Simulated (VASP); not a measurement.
## CsAuBr3: the band gap up a ladder of functionals

How does the gap of CsAuBr3 depend on the functional? The levels: LDA, r2SCAN, TB-mBJ, BLYP, HSE06, LDA + SOC and TB-mBJ + SOC. The start is a computed cell from the Materials Project.

Calculated with VASP 6.6.1; LDA; plane waves and PAW (Cs_sv, Au, Br), in the first sound run; inputs show where later runs differ.

Report form: the programs' logs are mostly left out.

## Step 1: The structure

Symmetry: I4/mmm, No. 139, tetragonal system. Conventional cell: a = 7.810 Å, b = 7.810 Å, c = 11.461 Å, α = 90.00°, β = 90.00°, γ = 90.00°. Nearest to Cs lie 12 Br at 3.93 to 3.99 Å. Au has 4 Br at 2.49 Å nearest. Nearest to Au lie 6 Br at 2.44 to 3.03 Å. Br has 2 Au at 2.44 to 3.29 Å and 4 Cs at 3.93 Å nearest. Nearest to Br lie 2 Au at 2.49 to 3.03 Å and 4 Cs at 3.99 Å. Farther neighbours and most contacts between anions are not listed.

Structure file:

```
Cs Au Br
1.0
    -3.90507    3.90507    5.73060
     3.90507   -3.90507    5.73060
     3.90507    3.90507   -5.73060
Cs Au Br
2 2 6
Direct
  0.25000 0.75000 0.50000
  0.75000 0.25000 0.50000
  0.00000 0.00000 0.00000
  0.50000 0.50000 0.00000
  0.28691 0.28691 0.00000
  0.22545 0.77455 0.00000
  0.71309 0.71309 0.00000
  0.22545 0.22545 0.45089
  0.77455 0.22545 0.00000
  0.77455 0.77455 0.54911
```

## Step 2: Bands with LDA, k 3×3×3

Levels along the symmetry lines show where the bands peak and cross; KPOINTS_OPT computes them in the converged potential. LDA, the lowest rung, knows the local density alone.

The input, INCAR:

```
SYSTEM = CsAuBr3
PREC = Accurate
ENCUT = 400
EDIFF = 1E-06
NELM = 100
ISMEAR = 0
SIGMA = 0.02
LREAL = .FALSE.
ALGO = Normal
GGA = CA
NBANDS = 65
LASPH = .TRUE.
LORBIT = 11
LWAVE = .FALSE.
LCHARG = .FALSE.
KPAR = 2
NCORE = 4
```

The input, POSCAR:

```
CsAuBr3
1.0
   -3.9050657301      3.9050657301      5.7306000995
    3.9050657301     -3.9050657301      5.7306000995
    3.9050657301      3.9050657301     -5.7306000995
Cs Au Br
2 2 6
Direct
    0.2500000000      0.7500000000      0.5000000000
    0.7500000000      0.2500000000      0.5000000000
    0.0000000000      0.0000000000      0.0000000000
    0.5000000000      0.5000000000      0.0000000000
    0.2869080200      0.2869080200      0.0000000000
    0.2254450000      0.7745550000      0.0000000000
    0.7130919800      0.7130919800      0.0000000000
    0.2254450000      0.2254450000      0.4508900000
    0.7745550000      0.2254450000      0.0000000000
    0.7745550000      0.7745550000      0.5491100000
```

The input, KPOINTS:

```
Automatic mesh
0
Gamma
3 3 3
0 0 0
```

The input, KPOINTS_OPT:

```
Line mode
12
Line-mode
Reciprocal
  0.00000000   0.00000000   0.00000000 GAMMA
  0.00000000   0.00000000   0.50000000 X

  0.00000000   0.00000000   0.50000000 X
 -0.23218090   0.23218090   0.50000000 Y

 -0.23218090   0.23218090   0.50000000 Y
 -0.36609045   0.36609045   0.36609045 S

 -0.36609045   0.36609045   0.36609045 S
  0.00000000   0.00000000   0.00000000 GAMMA

  0.00000000   0.00000000   0.00000000 GAMMA
  0.50000000   0.50000000  -0.50000000 Z

  0.50000000   0.50000000  -0.50000000 Z
  0.36609045   0.63390955  -0.36609045 S1

  0.36609045   0.63390955  -0.36609045 S1
  0.00000000   0.50000000   0.00000000 N

  0.00000000   0.50000000   0.00000000 N
  0.25000000   0.25000000   0.25000000 P

  0.25000000   0.25000000   0.25000000 P
  0.50000000   0.50000000  -0.23218090 Y1

  0.50000000   0.50000000  -0.23218090 Y1
  0.50000000   0.50000000  -0.50000000 Z

  0.00000000   0.00000000   0.50000000 X
  0.25000000   0.25000000   0.25000000 P
```

The projector-augmented-wave data sets are Cs_sv, Au and Br (PBE family, release 64).

On the command line:

```
mpirun -np 8 vasp_std
```

Elapsed: 1.7 min, on 8 MPI ranks of Intel Xeon 6975P-C (Granite Rapids), shared host; peak memory 1.9 GiB.

Spin-orbit coupling is off here; with elements this heavy it splits and shifts levels by tenths of an eV or more. The PAW data sets were made with PBE, though LDA sets exist; this is a small mismatch. At this level the cell is under a tension of 2.4 GPa, so at these settings it is away from equilibrium.

This step gave:

- SCF cycles: 14
- electrons: 82
- bands: 65
- irreducible k-points: 6
- symmetry operations: 16
- free energy (TOTEN): -32.60 eV
- Fermi energy: 0.3391 eV
- pressure: -2.378 GPa
- metallic: no
- least gap on mesh and path: 0.6256 eV
- least direct gap on mesh and path: 0.6388 eV
- valence top at k: -0.1997, 0.1997, 0.1997
- conduction bottom at k: 0, 0.5, 0
- least direct gap at k: -0.2330, 0.2330, 0.2330

Electronic bands along the path, in eV, zero at the valence-band top; v1 is the highest filled band, c1 the lowest empty one:

```csv
point,v4,v3,v2,v1,c1,c2,c3,c4
Γ,-0.75,-0.59,-0.49,-0.49,1.53,2.55,4.14,4.70
0.45 of the way,-0.75,-0.64,-0.51,-0.31,1.15,2.82,4.61,5.05
X,-0.96,-0.80,-0.76,-0.52,1.62,4.11,5.36,5.48
0.45 of the way,-0.97,-0.81,-0.75,-0.56,1.45,4.15,4.90,5.57
Y,-0.77,-0.72,-0.63,-0.44,1.03,4.31,4.36,5.90
0.55 of the way,-0.74,-0.70,-0.64,-0.46,1.01,4.15,4.33,5.69
S,-0.73,-0.70,-0.64,-0.59,1.05,4.10,4.27,5.60
0.55 of the way,-0.79,-0.62,-0.55,-0.06,0.86,2.74,4.53,4.87
Γ,-0.75,-0.59,-0.49,-0.49,1.53,2.55,4.14,4.70
0.45 of the way,-0.86,-0.63,-0.63,-0.59,1.53,2.70,4.44,5.18
Z,-1.05,-0.66,-0.66,-0.60,1.52,3.98,5.30,5.47
0.45 of the way,-1.03,-0.67,-0.65,-0.63,1.41,4.01,5.03,5.38
S1,-0.73,-0.70,-0.64,-0.59,1.05,4.10,4.27,5.60
0.45 of the way,-0.81,-0.76,-0.63,-0.27,0.78,3.74,3.81,5.51
N,-0.83,-0.80,-0.61,-0.10,0.63,3.38,3.52,5.30
0.45 of the way,-0.86,-0.81,-0.69,-0.67,1.13,3.61,3.97,5.56
P,-1.00,-0.81,-0.72,-0.72,1.44,3.99,4.72,5.98
0.55 of the way,-0.92,-0.80,-0.76,-0.61,1.35,4.08,4.49,5.67
Y1,-0.77,-0.72,-0.63,-0.44,1.03,4.31,4.36,5.90
0.55 of the way,-0.82,-0.67,-0.66,-0.66,1.30,4.04,4.88,5.46
Z,-1.05,-0.66,-0.66,-0.60,1.52,3.98,5.30,5.47
jump to X,-0.96,-0.80,-0.76,-0.52,1.62,4.11,5.36,5.48
0.45 of the way,-0.94,-0.81,-0.78,-0.57,1.55,4.06,4.95,5.59
P,-1.00,-0.81,-0.72,-0.72,1.44,3.99,4.72,5.98
```

Of the projections kept (Cs, Au, Br), the largest for each band there; the rest of the weight can lie on other orbitals:

```csv
point,v4,v3,v2,v1,c1,c2,c3,c4
Γ,Au 0.79,Br 1.00,Br 0.81,Br 0.81,Br 0.55,Au 0.50,Br 0.52,Au 0.41
X,Br 0.71,Br 0.76,Br 0.57,Br 0.83,Br 0.53,Au 0.51,Au 0.53,Br 0.54
Y,Br 0.91,Br 0.59,Br 0.72,Au 0.52,Br 0.54,Au 0.52,Au 0.53,Br 0.52
S,Br 0.99,Br 0.61,Br 0.64,Au 0.53,Br 0.55,Au 0.54,Au 0.54,Br 0.54
Γ,Au 0.79,Br 1.00,Br 0.81,Br 0.81,Br 0.55,Au 0.50,Br 0.52,Au 0.41
Z,Br 0.67,Br 0.61,Br 0.61,Br 1.00,Br 0.55,Au 0.52,Br 0.50,Au 0.52
```

Force by atom:

```csv
atom,x (eV/Å),y (eV/Å),z (eV/Å),size
Cs1,0.000,0.000,0.000,0.000
Cs2,0.000,0.000,0.000,0.000
Au3,0.000,0.000,0.000,0.000
Au4,0.000,0.000,0.000,0.000
Br5,0.000,0.000,0.244,0.244
Br6,0.043,-0.043,0.000,0.061
Br7,0.000,0.000,-0.244,0.244
Br8,-0.043,-0.043,0.000,0.061
Br9,-0.043,0.043,0.000,0.061
Br10,0.043,0.043,0.000,0.061
```

The gap is 0.63 eV, indirect. The direct gap lies only 0.013 eV higher.

## Step 3: Bands with r2SCAN, k 3×3×3

This step: r2SCAN; plane waves and PAW (Cs_sv, Au, Br) (VASP 6.6.1).

r2SCAN adds the kinetic-energy density, costs more than a GGA and is run with LASPH.

Changes to INCAR since step 2:

```diff
@@ -9,5 +9,5 @@
 ALGO = Normal
-GGA = CA
+METAGGA = R2SCAN
+LASPH = .TRUE.
 NBANDS = 65
-LASPH = .TRUE.
 LORBIT = 11
```

POSCAR is that of step 2.

KPOINTS is that of step 2.

KPOINTS_OPT is that of step 2.

On the command line:

```
mpirun -np 8 vasp_std
```

Elapsed: 5.2 min, on 8 MPI ranks; peak memory 2.2 GiB; 40 min of CPU time.

The PAW data sets were made with PBE, which is usual practice but a small mismatch for other functionals.

This step gave:

| Property | Result |
| --- | --- |
| SCF cycles | 15 |
| free energy (TOTEN) | -241.2220 eV |
| Fermi energy | 0.4147 eV |
| pressure | -0.06531 GPa |
| least gap on mesh and path | 0.6789 eV |
| least direct gap on mesh and path | 0.6966 eV |

Electronic bands along the path, in eV, zero at the valence-band top; v1 is the highest filled band, c1 the lowest empty one:

```csv
point,v4,v3,v2,v1,c1,c2,c3,c4
Γ,-0.83,-0.66,-0.66,-0.62,1.55,2.95,4.92,5.37
0.45 of the way,-0.98,-0.77,-0.68,-0.31,1.21,3.23,5.37,5.67
X,-1.18,-1.02,-0.87,-0.69,1.67,4.51,5.78,6.18
0.45 of the way,-1.10,-1.02,-0.86,-0.72,1.51,4.56,5.35,6.27
Y,-1.00,-0.83,-0.77,-0.49,1.10,4.75,4.78,6.57
0.55 of the way,-0.97,-0.82,-0.78,-0.48,1.06,4.57,4.79,6.45
S,-0.96,-0.82,-0.77,-0.58,1.09,4.52,4.75,6.36
0.55 of the way,-1.00,-0.77,-0.70,-0.05,0.91,3.18,5.22,5.56
Γ,-0.83,-0.66,-0.66,-0.62,1.55,2.95,4.92,5.37
0.45 of the way,-0.83,-0.83,-0.77,-0.77,1.54,3.14,5.23,5.76
Z,-1.26,-0.84,-0.78,-0.78,1.54,4.38,5.91,6.05
0.45 of the way,-1.05,-0.87,-0.80,-0.78,1.43,4.41,5.51,6.12
S1,-0.96,-0.82,-0.77,-0.58,1.09,4.52,4.75,6.36
0.45 of the way,-1.03,-0.87,-0.76,-0.28,0.83,4.22,4.27,6.29
N,-0.94,-0.93,-0.75,-0.11,0.68,3.88,4.01,6.08
0.45 of the way,-1.05,-0.94,-0.81,-0.78,1.19,4.09,4.43,6.33
P,-1.18,-1.02,-0.86,-0.86,1.53,4.43,5.14,6.67
0.55 of the way,-1.02,-1.00,-0.88,-0.76,1.41,4.52,4.93,6.39
Y1,-1.00,-0.83,-0.77,-0.49,1.10,4.75,4.78,6.57
0.55 of the way,-0.89,-0.84,-0.80,-0.79,1.33,4.45,5.35,6.20
Z,-1.26,-0.84,-0.78,-0.78,1.54,4.38,5.91,6.05
jump to X,-1.18,-1.02,-0.87,-0.69,1.67,4.51,5.78,6.18
0.45 of the way,-1.16,-1.02,-0.89,-0.74,1.61,4.48,5.39,6.29
P,-1.18,-1.02,-0.86,-0.86,1.53,4.43,5.14,6.67
```

Of the projections kept (Cs, Au, Br), the largest for each band there; the rest of the weight can lie on other orbitals:

```csv
point,v4,v3,v2,v1,c1,c2,c3,c4
Γ,Br 1.00,Br 0.77,Br 0.77,Au 0.79,Br 0.54,Au 0.52,Br 0.54,Cs 0.74
X,Br 0.71,Br 0.74,Br 0.56,Br 0.79,Br 0.52,Au 0.53,Au 0.55,Cs 0.47
Y,Br 0.90,Br 0.57,Br 0.68,Au 0.56,Br 0.53,Au 0.55,Au 0.54,Cs 0.43
S,Br 1.00,Br 0.59,Br 0.61,Au 0.59,Br 0.54,Au 0.55,Au 0.56,Cs 0.47
Γ,Br 1.00,Br 0.77,Br 0.77,Au 0.79,Br 0.54,Au 0.52,Br 0.54,Cs 0.74
Z,Br 0.68,Br 1.00,Br 0.59,Br 0.59,Br 0.54,Au 0.54,Au 0.54,Br 0.44
```

The gap is 0.68 eV, indirect. The direct gap lies only 0.018 eV higher. Against LDA that is +0.05 eV; this run took 3.1 times the core time.

## Step 4: Bands with TB-mBJ, k 3×3×3

This step: TB-mBJ; plane waves and PAW (Cs_sv, Au, Br) (VASP 6.6.1).

TB-mBJ is a local potential fitted to gaps: it costs far less than a hybrid but gives no energy.

Changes to INCAR since step 3:

```diff
@@ -4,3 +4,3 @@
 EDIFF = 1E-06
-NELM = 100
+NELM = 150
 ISMEAR = 0
@@ -9,3 +9,3 @@
 ALGO = Normal
-METAGGA = R2SCAN
+METAGGA = MBJ
 LASPH = .TRUE.
```

POSCAR is that of step 3.

KPOINTS is that of step 3.

KPOINTS_OPT is that of step 3.

On the command line:

```
mpirun -np 8 vasp_std
```

The job ended after 4.7 min (8 MPI ranks; peak memory 2.3 GiB).

EDIFF was not reached within NELM cycles, so the run counts as unconverged.

## Step 5: Bands with BLYP, k 3×3×3

This step: BLYP; plane waves and PAW (Cs_sv, Au, Br) (VASP 6.6.1).

BLYP comes from molecular chemistry and underbinds dense solids.

The input, INCAR:

```
SYSTEM = CsAuBr3
PREC = Accurate
ENCUT = 400
EDIFF = 1E-06
NELM = 100
ISMEAR = 0
SIGMA = 0.02
LREAL = .FALSE.
ALGO = Normal
GGA = B5
ALDAX = 1
AGGAX = 1
AGGAC = 1
ALDAC = 0
NBANDS = 65
LASPH = .TRUE.
LORBIT = 11
LWAVE = .FALSE.
LCHARG = .FALSE.
KPAR = 2
NCORE = 4
```

POSCAR is that of step 4.

KPOINTS is that of step 4.

KPOINTS_OPT is that of step 4.

On the command line:

```
mpirun -np 8 vasp_std
```

The job ended after 2 min (8 MPI ranks; peak memory 2.2 GiB).

At this level the cell is under a pressure of 3.2 GPa, so at these settings it is away from equilibrium.

The electronic bands at the labelled points (eV, zero at the valence-band top; v1 is the highest filled band, c1 the lowest empty one):

```csv
point,v4,v3,v2,v1,c1,c2,c3,c4
Γ,-0.70,-0.69,-0.57,-0.57,1.49,2.64,4.44,4.95
0.45 of the way,-0.85,-0.70,-0.59,-0.30,1.14,2.90,4.89,5.26
X,-1.04,-0.89,-0.80,-0.61,1.60,4.16,5.39,5.71
0.45 of the way,-1.03,-0.89,-0.80,-0.63,1.44,4.20,4.96,5.80
Y,-0.87,-0.77,-0.69,-0.45,1.03,4.37,4.42,6.13
0.55 of the way,-0.84,-0.75,-0.70,-0.47,1.00,4.22,4.41,5.93
S,-0.83,-0.75,-0.70,-0.58,1.04,4.16,4.36,5.84
0.55 of the way,-0.88,-0.69,-0.62,-0.05,0.85,2.84,4.78,5.08
Γ,-0.70,-0.69,-0.57,-0.57,1.49,2.64,4.44,4.95
0.45 of the way,-0.84,-0.70,-0.69,-0.69,1.49,2.80,4.74,5.38
Z,-1.13,-0.71,-0.71,-0.71,1.49,4.04,5.50,5.55
0.45 of the way,-1.03,-0.74,-0.72,-0.71,1.38,4.07,5.11,5.63
S1,-0.83,-0.75,-0.70,-0.58,1.04,4.16,4.36,5.84
0.45 of the way,-0.90,-0.80,-0.69,-0.27,0.77,3.85,3.91,5.76
N,-0.87,-0.85,-0.67,-0.11,0.62,3.50,3.64,5.55
0.45 of the way,-0.93,-0.87,-0.73,-0.73,1.12,3.71,4.07,5.80
P,-1.07,-0.89,-0.78,-0.78,1.44,4.06,4.77,6.20
0.55 of the way,-0.94,-0.89,-0.81,-0.68,1.33,4.15,4.56,5.90
Y1,-0.87,-0.77,-0.69,-0.45,1.03,4.37,4.42,6.13
0.55 of the way,-0.82,-0.76,-0.73,-0.72,1.27,4.10,4.95,5.71
Z,-1.13,-0.71,-0.71,-0.71,1.49,4.04,5.50,5.55
jump to X,-1.04,-0.89,-0.80,-0.61,1.60,4.16,5.39,5.71
0.45 of the way,-1.03,-0.89,-0.82,-0.65,1.53,4.13,5.01,5.82
P,-1.07,-0.89,-0.78,-0.78,1.44,4.06,4.77,6.20
```

Of the projections kept (Cs, Au, Br), the largest for each band there; the rest of the weight can lie on other orbitals:

```csv
point,v4,v3,v2,v1,c1,c2,c3,c4
Γ,Br 1.00,Au 0.79,Br 0.80,Br 0.80,Br 0.55,Au 0.50,Br 0.52,Au 0.40
X,Br 0.71,Br 0.76,Br 0.57,Br 0.82,Br 0.53,Au 0.52,Au 0.54,Br 0.49
Y,Br 0.90,Br 0.59,Br 0.70,Au 0.53,Br 0.54,Au 0.53,Au 0.54,Cs 0.46
S,Br 1.00,Br 0.61,Br 0.63,Au 0.55,Br 0.55,Au 0.54,Au 0.55,Br 0.49
Γ,Br 1.00,Au 0.79,Br 0.80,Br 0.80,Br 0.55,Au 0.50,Br 0.52,Au 0.40
Z,Br 0.68,Br 0.61,Br 0.61,Br 1.00,Br 0.55,Au 0.53,Au 0.53,Br 0.46
```

The gap is 0.62 eV, indirect. The direct gap lies only 0.015 eV higher. Against LDA that is -0.01 eV; the cost is about the same.

## Step 6: Starting orbitals for the hybrid

This step: LDA; plane waves and PAW (Cs_sv, Au, Br) (VASP 6.6.1).

A hybrid converges badly from random orbitals, so a cheap semilocal run writes a WAVECAR on the same mesh first.

The input, INCAR:

```
SYSTEM = CsAuBr3
PREC = Accurate
ENCUT = 400
EDIFF = 1E-05
NELM = 100
ISMEAR = 0
SIGMA = 0.02
LREAL = .FALSE.
ALGO = Normal
GGA = CA
NBANDS = 51
LASPH = .TRUE.
LORBIT = 11
LWAVE = .TRUE.
LCHARG = .FALSE.
KPAR = 2
NCORE = 4
```

POSCAR is that of step 5.

KPOINTS is that of step 5.

On the command line:

```
mpirun -np 8 vasp_std
```

Elapsed: 7.4 s, on 8 MPI ranks; peak memory 1.6 GiB; 54 s of CPU time.

The gap is read on the k-mesh alone, so it is an upper bound where the band edges lie off the mesh.

This step gave:

- SCF cycles: 13
- bands: 51
- free energy (TOTEN): -32.60 eV
- Fermi energy: 0.3612 eV
- pressure: -2.383 GPa
- valence top at k: 0.3333, 0, 0
- conduction bottom at k: 0.3333, 0, 0
- least direct gap at k: 0.3333, 0, 0
- gap on the k-mesh: 1.021 eV
- least direct gap on the k-mesh: 1.021 eV

Force by atom:

```csv
atom,x (eV/Å),y (eV/Å),z (eV/Å),size
Cs1,0.000,0.000,0.000,0.000
Cs2,0.000,0.000,0.000,0.000
Au3,0.000,0.000,0.000,0.000
Au4,0.000,0.000,0.000,0.000
Br5,0.000,0.000,0.243,0.243
Br6,0.043,-0.043,0.000,0.061
Br7,0.000,0.000,-0.243,0.243
Br8,-0.043,-0.043,0.000,0.061
Br9,-0.043,0.043,0.000,0.061
Br10,0.043,0.043,0.000,0.061
```

## Step 7: Bands with HSE06, k 3×3×3

This step: HSE06; plane waves and PAW (Cs_sv, Au, Br) (VASP 6.6.1).

HSE06 mixes in a quarter of exact exchange at short range, at far higher cost; in semiconductors this cures much of the gap error, while metals seldom gain.

The input, INCAR:

```
SYSTEM = CsAuBr3
PREC = Accurate
ENCUT = 400
EDIFF = 1E-06
NELM = 100
ISMEAR = 0
SIGMA = 0.02
LREAL = .FALSE.
ALGO = Normal
LHFCALC = .TRUE.
AEXX = 0.25
GGA = PE
HFSCREEN = 0.2
LASPH = .TRUE.
NBANDS = 51
PRECFOCK = Fast
LORBIT = 11
LWAVE = .FALSE.
LCHARG = .FALSE.
KPAR = 2
```

POSCAR is that of step 6.

KPOINTS is that of step 6.

Changes to KPOINTS_OPT since step 5:

```diff
@@ -1,3 +1,3 @@
 Line mode
-12
+6
 Line-mode
```

The run starts from files that an earlier step left in the folder.

On the command line:

```
mpirun -np 8 vasp_std
```

The job ended after 52 min (8 MPI ranks; peak memory 4 GiB; 6.5 h of CPU time).

The k-mesh is coarse for exact exchange; levels may shift by about 0.1 eV on a finer one.

Electronic bands along the path, in eV, zero at the valence-band top; v1 is the highest filled band, c1 the lowest empty one:

```csv
point,v4,v3,v2,v1,c1,c2,c3,c4
Γ,-1.08,-0.89,-0.89,-0.64,2.01,3.54,5.27,5.77
0.40 of the way,-1.22,-1.00,-0.91,-0.27,1.61,3.77,5.64,6.05
X,-1.52,-1.32,-1.15,-0.93,2.10,5.27,6.59,6.64
0.40 of the way,-1.31,-1.27,-1.14,-0.95,1.96,5.30,6.20,6.67
Y,-1.27,-1.11,-1.02,-0.54,1.50,5.48,5.55,7.02
0.60 of the way,-1.23,-1.09,-1.04,-0.55,1.48,5.29,5.51,6.82
S,-1.22,-1.09,-1.03,-0.63,1.51,5.23,5.47,6.74
0.60 of the way,-1.21,-0.99,-0.93,-0.10,1.42,3.72,5.61,5.97
Γ,-1.08,-0.89,-0.89,-0.64,2.01,3.54,5.27,5.77
0.40 of the way,-1.09,-1.00,-1.00,-0.83,2.01,3.68,5.49,6.15
Z,-1.49,-1.10,-1.05,-1.05,2.00,5.15,6.44,6.75
0.40 of the way,-1.20,-1.12,-1.06,-1.05,1.91,5.17,6.30,6.50
S1,-1.22,-1.09,-1.03,-0.63,1.51,5.23,5.47,6.74
0.40 of the way,-1.22,-1.13,-1.01,-0.33,1.26,4.90,5.04,6.68
N,-1.20,-1.15,-0.96,-0.12,1.07,4.54,4.61,6.43
0.40 of the way,-1.29,-1.19,-1.04,-0.72,1.51,4.72,4.98,6.64
P,-1.44,-1.32,-1.12,-1.12,1.95,5.16,5.89,7.11
0.60 of the way,-1.31,-1.15,-1.05,-0.97,1.78,5.29,5.61,6.80
Y1,-1.27,-1.11,-1.02,-0.54,1.50,5.48,5.55,7.02
0.60 of the way,-1.14,-1.06,-1.05,-1.01,1.82,5.20,6.16,6.56
Z,-1.49,-1.10,-1.05,-1.05,2.00,5.15,6.44,6.75
jump to X,-1.52,-1.32,-1.15,-0.93,2.10,5.27,6.59,6.64
0.40 of the way,-1.49,-1.32,-1.16,-0.97,2.05,5.24,6.19,6.69
P,-1.44,-1.32,-1.12,-1.12,1.95,5.16,5.89,7.11
```

Of the projections kept (Cs, Au, Br), the largest for each band there; the rest of the weight can lie on other orbitals:

```csv
point,v4,v3,v2,v1,c1,c2,c3,c4
Γ,Br 1.00,Br 0.81,Br 0.81,Au 0.75,Br 0.55,Au 0.52,Br 0.52,Au 0.41
X,Br 0.75,Br 0.79,Br 0.61,Br 0.83,Br 0.54,Au 0.53,Br 0.51,Au 0.56
Y,Br 0.92,Br 0.62,Br 0.73,Au 0.53,Br 0.54,Au 0.55,Au 0.55,Br 0.45
S,Br 1.00,Br 0.64,Br 0.67,Au 0.57,Br 0.55,Au 0.57,Au 0.56,Br 0.50
Γ,Br 1.00,Br 0.81,Br 0.81,Au 0.75,Br 0.55,Au 0.52,Br 0.52,Au 0.41
Z,Au 0.83,Br 1.00,Br 0.64,Br 0.64,Br 0.55,Au 0.55,Br 0.47,Au 0.55
```

The gap is 1.07 eV, indirect. The direct gap lies only 0.027 eV higher. Against LDA that is +0.44 eV; this run took 31 times the core time, on fewer points of the path.

[end of part 1 of 2]

[Lines on the potential files, build, host, timing and source positions are cut from VASP's logs without a mark.]

[Logs are printed without paths, hosts, clocks, repeated set-up lines and the standing remarks that a program may print on its own settings, such as how far it seeks lower states.]

[Hosts, paths, dates, database ids (printed as entryN), source tags and the programs' standing remarks are cut or masked in the printed files.]

[A measured line is paired with the nearest computed mode of its activity, which favours agreement.]

[In band tables of VASP the shares of atoms and orbitals are scaled to a sum of 1 inside the atoms' spheres.]
